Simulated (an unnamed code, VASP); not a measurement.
Li2Pt in VASP and in the unnamed code

Contents of INCAR:

```
SYSTEM = Li2Pt
  PREC = Accurate
  ENCUT = 520
  EDIFF = 1E-8
  ISMEAR = -1
  SIGMA = 0.03
  LREAL = .FALSE.
  LASPH = .TRUE.
  NELM = 80
  ALGO = Normal
  ISIF = 2
  LWAVE = .FALSE.
  LCHARG = .FALSE.
  GGA = CA
  LEFG = .TRUE.
  NBANDS = 15
```

The input KPOINTS:

```
regular mesh
0
G
  9 9 12
  0 0 0
```

POSCAR

```
Li2Pt
1.0
    4.2137216421      0.0000000000      0.0000000000
   -2.1068608210      3.6491899866      0.0000000000
    0.0000000000      0.0000000000      2.6786230301
Li Pt
2 1
Direct
    0.3333333333      0.6666666667      0.5000000000
    0.6666666667      0.3333333333      0.5000000000
    0.0000000000      0.0000000000      0.0000000000
```

Input for the unnamed code:

```yaml
crystal:
  lattice:
    - [4.2137216421, 0.0, 0.0]
    - [-2.106860821, 3.6491899866, 0.0]
    - [0.0, 0.0, 2.6786230301]
  atoms:
    - { symbol: Li, position: [0.3333333333, 0.6666666667, 0.5] }
    - { symbol: Li, position: [0.6666666667, 0.3333333333, 0.5] }
    - { symbol: Pt, position: [0.0, 0.0, 0.0] }
kpoints:
  mp_grid: { grid: [9, 9, 12] }
scf:
  occupations: { method: fermi_dirac, width: 0.03 }
hamiltonian:
  xc: lda
  pseudopotentials: { kind: paw }
output:
  forces: true
  stress: true
  eigenvalues: true
  efg: { contact_densities: true }
```

Change from the starting cell: volume scaled by 1.02, PAW files.

Alike in both runs: task electric field gradients; functional LDA; k mesh 9 × 9 × 12; occupations fermi-dirac, width 0.03 eV; no spin polarisation.

|  | VASP | unnamed code |
| --- | --- | --- |
| version | VASP 6.6.1 | unnamed code |
| potentials or method | VASP PAW LDA potentials, release 64 (Li_sv, Pt) | PAW with the unnamed code's default frozen-core files, scalar-relativistic |
| plane-wave cutoff (eV) | 520 | 420 |
| valence electrons in the cell | 16 | 24 |

|  | VASP | unnamed code | unnamed code less VASP |
| --- | --- | --- | --- |
| Vzz of the field gradient on the site that differs most (V/Å²) | -297.4 | -223.4 | +73.99 |

The two sets of potentials don't hold the same shells in valence. The unnamed code warned: «gradients_without_spin_orbit».

 Spin-orbit coupling is left out, which matters for the levels of Pt.

Run times:

|  | VASP | unnamed code |
| --- | --- | --- |
| wall time | not given | 5.3 s |
| run on | 1 core | 1 thread |
| processor | Intel Xeon Platinum 8375C (Ice Lake) | Arm Neoverse V1 |
| launch command | `mpirun -np 1 vasp_std > vasp.out` | `dft run input.yaml --threads 1 --pin off --max-ram 4096MiB --backend cpu --events-out ev --progress --plain --runs-dir out` |

Each run was timed once on a shared host, so it is rough. A run may also have computed things that aren't shown. The unnamed code was a development build.
